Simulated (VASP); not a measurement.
# YSb (Fm-3m) in VASP: further runs, part 2 of 2

VASP 6.6.1.

### Step 3. Single point, PBEsol

This run uses another cell than the first one, of 31.47 Å³/atom, 1.038 times its volume.

INCAR reads:

```
PREC     = Accurate       # precision mode
ENCUT    = 520            # plane-wave cutoff, eV
EDIFF    = 1E-6           # SCF threshold, eV
ISMEAR   = 0              # smearing method
SIGMA    = 0.1            # smearing width, eV
LREAL    = False          # projectors in reciprocal space
LASPH    = True           # aspherical terms in the spheres
NELM     = 100            # most SCF steps
ALGO     = Normal         # electronic algorithm
ISIF     = 2              # what is computed and relaxed
LWAVE    = False          # write WAVECAR
LCHARG   = True           # write CHGCAR
GGA      = PS             # functional
LELF     = True           # ELF
LVHAR    = True         
NBANDS   = 15             # bands
```

KPOINTS reads:

```
Automatic mesh
0
Gamma
  12 12 12
```

POSCAR reads:

```
YSb
1.0
    0.0000000000      3.1572427154      3.1572427154
    3.1572427154      0.0000000000      3.1572427154
    3.1572427154      3.1572427154      0.0000000000
Y Sb
1 1
Direct
    0.5000000000      0.5000000000      0.5000000000
    0.0000000000      0.0000000000      0.0000000000
```

Potentials or basis: VASP PAW PBE potentials, release 64 (Y_sv, Sb).

Command:

```sh
$ cat potpaw_PBE.64/Y_sv/POTCAR potpaw_PBE.64/Sb/POTCAR > POTCAR
$ mpirun -np 1 vasp_std > vasp.out
```

OUTCAR:

```text
PREC = Accurate
   ENCUT = 520
   EDIFF = 1E-6
   ISMEAR = 0
   LREAL = False
   LASPH = True
   NELM = 100
   ISIF = 2
   GGA = PS

 ion  position               nearest neighbor table
   1  0.500  0.500  0.500-   2 3.16   2 3.16   2 3.16   2 3.16   2 3.16   2 3.16
   2  0.000  0.000  0.000-   1 3.16   1 3.16   1 3.16   1 3.16   1 3.16   1 3.16

  LATTYP: Found a face centered cubic cell.
 ALAT       =     6.3144854308

  Lattice vectors:

 A1 = (   0.0000000000,   3.1572427154,   3.1572427154)
 A2 = (   3.1572427154,   0.0000000000,   3.1572427154)
 A3 = (   3.1572427154,   3.1572427154,   0.0000000000)

Analysis of symmetry for initial positions (statically):
=====================================================================
 Subroutine PRICEL returns:
 Original cell was already a primitive cell.

 Routine SETGRP: Setting up the symmetry group for a
 face centered cubic supercell.

 Subroutine GETGRP returns: Found 48 space group operations
 (whereof 48 operations were pure point group operations)
 out of a pool of 48 trial point group operations.

The static configuration has the point symmetry O_h .

Analysis of symmetry for dynamics (positions and initial velocities):
=====================================================================
 Subroutine PRICEL returns:
 Original cell was already a primitive cell.

 Routine SETGRP: Setting up the symmetry group for a
 face centered cubic supercell.

 Subroutine GETGRP returns: Found 48 space group operations
 (whereof 48 operations were pure point group operations)
 out of a pool of 48 trial point group operations.

The dynamic configuration has the point symmetry O_h .

 Subroutine INISYM returns: Found 48 space group operations
 (whereof 48 operations are pure point group operations),
 and found     1 'primitive' translations

----------------------------------------------------------------------------------------

                                     Primitive cell

  volume of cell :      62.9439

[... 113 lines left out ...]
   GGA     = PS    functional components
   LHFCALC =     F    Hartree Fock is set to
   AEXX    =    0.0000 exact exchange contribution
   IVDW    =     0    specifies the selected vdW correction
   LEPSILON=     F    determine dielectric tensor
   LRPA    =     F    only Hartree local field effects (RPA)
 non-spin polarized calculation
 Gauss-broadening in eV      SIGMA  =   0.10
  energy-cutoff  :      520.00
  volume of cell :       62.94
 maximum number of plane-waves:      1717
 NGX is ok and might be reduce to    36
   NGX = 17   NGY = 17   NGZ = 17

 number of electron      16.0000001 magnetization

 Free energy of the ion-electron system (eV)
  ---------------------------------------------------
  ext. energy  EPLUGINS =         0.00000000
  ---------------------------------------------------
  free energy    TOTEN  =       -13.68299252 eV

  energy without entropy =      -13.68170338  energy(sigma->0) =      -13.68234795

 E-fermi :   4.5922     XC(G=0):  -9.5418

 val. band max:        4.5819361467   @ k =   0.5000   0.4167   0.0000
 cond. band min:       4.6968715410   @ k =   0.4167   0.3333   0.0000
 fundamental gap:      0.1149353942
 Fermi energy:         4.5922285079

 k-point     1 :       0.0000    0.0000    0.0000
  band No.  band energies     occupation
      1     -38.4837      2.00000
      2     -18.4429      2.00000
      3     -18.4429      2.00000
      4     -18.4429      2.00000
      5      -5.0982      2.00000
      6       5.1863      0.00000
      7       5.1863      0.00000
      8       5.1863      0.00000
      9       5.6098      0.00000
     10       5.6098      0.00000
     11       5.6098      0.00000
     12       6.1497      0.00000
     13       6.1497      0.00000
     14       7.8946      0.00000
[... 401 lines left out ...]
      2     -18.5110      2.00000
      3     -18.4611      2.00000
      4     -18.4500      2.00000
      5      -3.8213      2.00000
      6       0.8580      2.00000
      7       2.6184      2.00000
      8       2.9308      2.00000
      9       6.8594      0.00000
     10       7.1552      0.00000
     11       7.1770      0.00000
     12       8.6469      0.00000
     13       9.2224      0.00000
     14       9.7542      0.00000
     15      11.8836      0.00000

 [... further k-points ...]
[... 5 lines left out ...]
  --------------------------------------------------------------------------------------
  -------------------------------------------------------------------------------------
  Total       -1.9983305     -1.9983305     -1.9983305      0.0000000      0.0000000      0.0000000
  in kB      -50.8655785    -50.8655785    -50.8655785      0.0000000      0.0000000      0.0000000
  external PRESSURE =     -50.8655785 kB  Pullay stress =       0.0000000 kB

 VOLUME and BASIS-vectors are now :
 -----------------------------------------------------------------------------
  energy-cutoff  :      520.00
  volume of cell :       62.94
      direct lattice vectors                 reciprocal lattice vectors
     0.000000000  3.157242715  3.157242715    -0.158366032  0.158366032  0.158366032
     3.157242715  0.000000000  3.157242715     0.158366032 -0.158366032  0.158366032
     3.157242715  3.157242715  0.000000000     0.158366032  0.158366032 -0.158366032

 POSITION                                       TOTAL-FORCE (eV/Angst)
 -----------------------------------------------------------------------------------
      3.15724      3.15724      3.15724         0.000000     -0.000000     -0.000000
      0.00000      0.00000      0.00000        -0.000000      0.000000      0.000000
 -----------------------------------------------------------------------------------
    total drift:                                0.000000      0.000000      0.000000

  FREE ENERGIE OF THE ION-ELECTRON SYSTEM (eV)
  ---------------------------------------------------
  free  energy   TOTEN  =       -13.6829925246 eV

  energy  without entropy=      -13.6817033757  energy(sigma->0) =      -13.68234795
```

stdout:

```text
POSCAR found type information on POSCAR Y Sb
 POSCAR found :  2 types and       2 ions
 scaLAPACK will be used
 -----------------------------------------------------------------------------
|                                                                             |
|                                                                             |
|     You enforced a specific xc type in the INCAR file but a different       |
|     I HOPE YOU KNOW WHAT YOU ARE DOING!                                     |
|                                                                             |
 -----------------------------------------------------------------------------

 LDA part: xc-table for (Slater+PW92), standard interpolation
 POSCAR, INCAR and KPOINTS ok, starting setup
 FFT: planning ... GRIDC
 FFT: planning ... GRID_SOFT
 FFT: planning ... GRID
 WAVECAR not read
 entering main loop
```

Wall time 40 s (1 thread of Intel Xeon 6975P-C (Granite Rapids), shared host); peak memory 0.26 GiB.

What came out:

```yaml
Free_energy: -13.6830 eV
Pressure: -5.1 GPa
Band_gap_on_the_k_mesh: none (metal or under the smearing width)
```

Levels at points of the mesh, in eV from the Fermi level:
```
           k point  band 5  band 6  band 7  band 8  band 9  band 10  band 11  band 12
(0.00, 0.00, 0.00)   -9.69    0.59    0.59    0.59    1.02     1.02     1.02     1.56
(0.50, 0.00, 0.00)   -8.39   -4.07   -1.73   -1.73    2.67     2.67     2.86     3.14
(0.50, 0.50, 0.00)   -8.62   -2.86   -0.81   -0.81   -0.41     2.31     2.50     3.26
```

Caveat: the PAW data sets were made with another functional, which shifts forces and pressure a little. The run has no spin-orbit coupling, so splittings on Sb are missing.
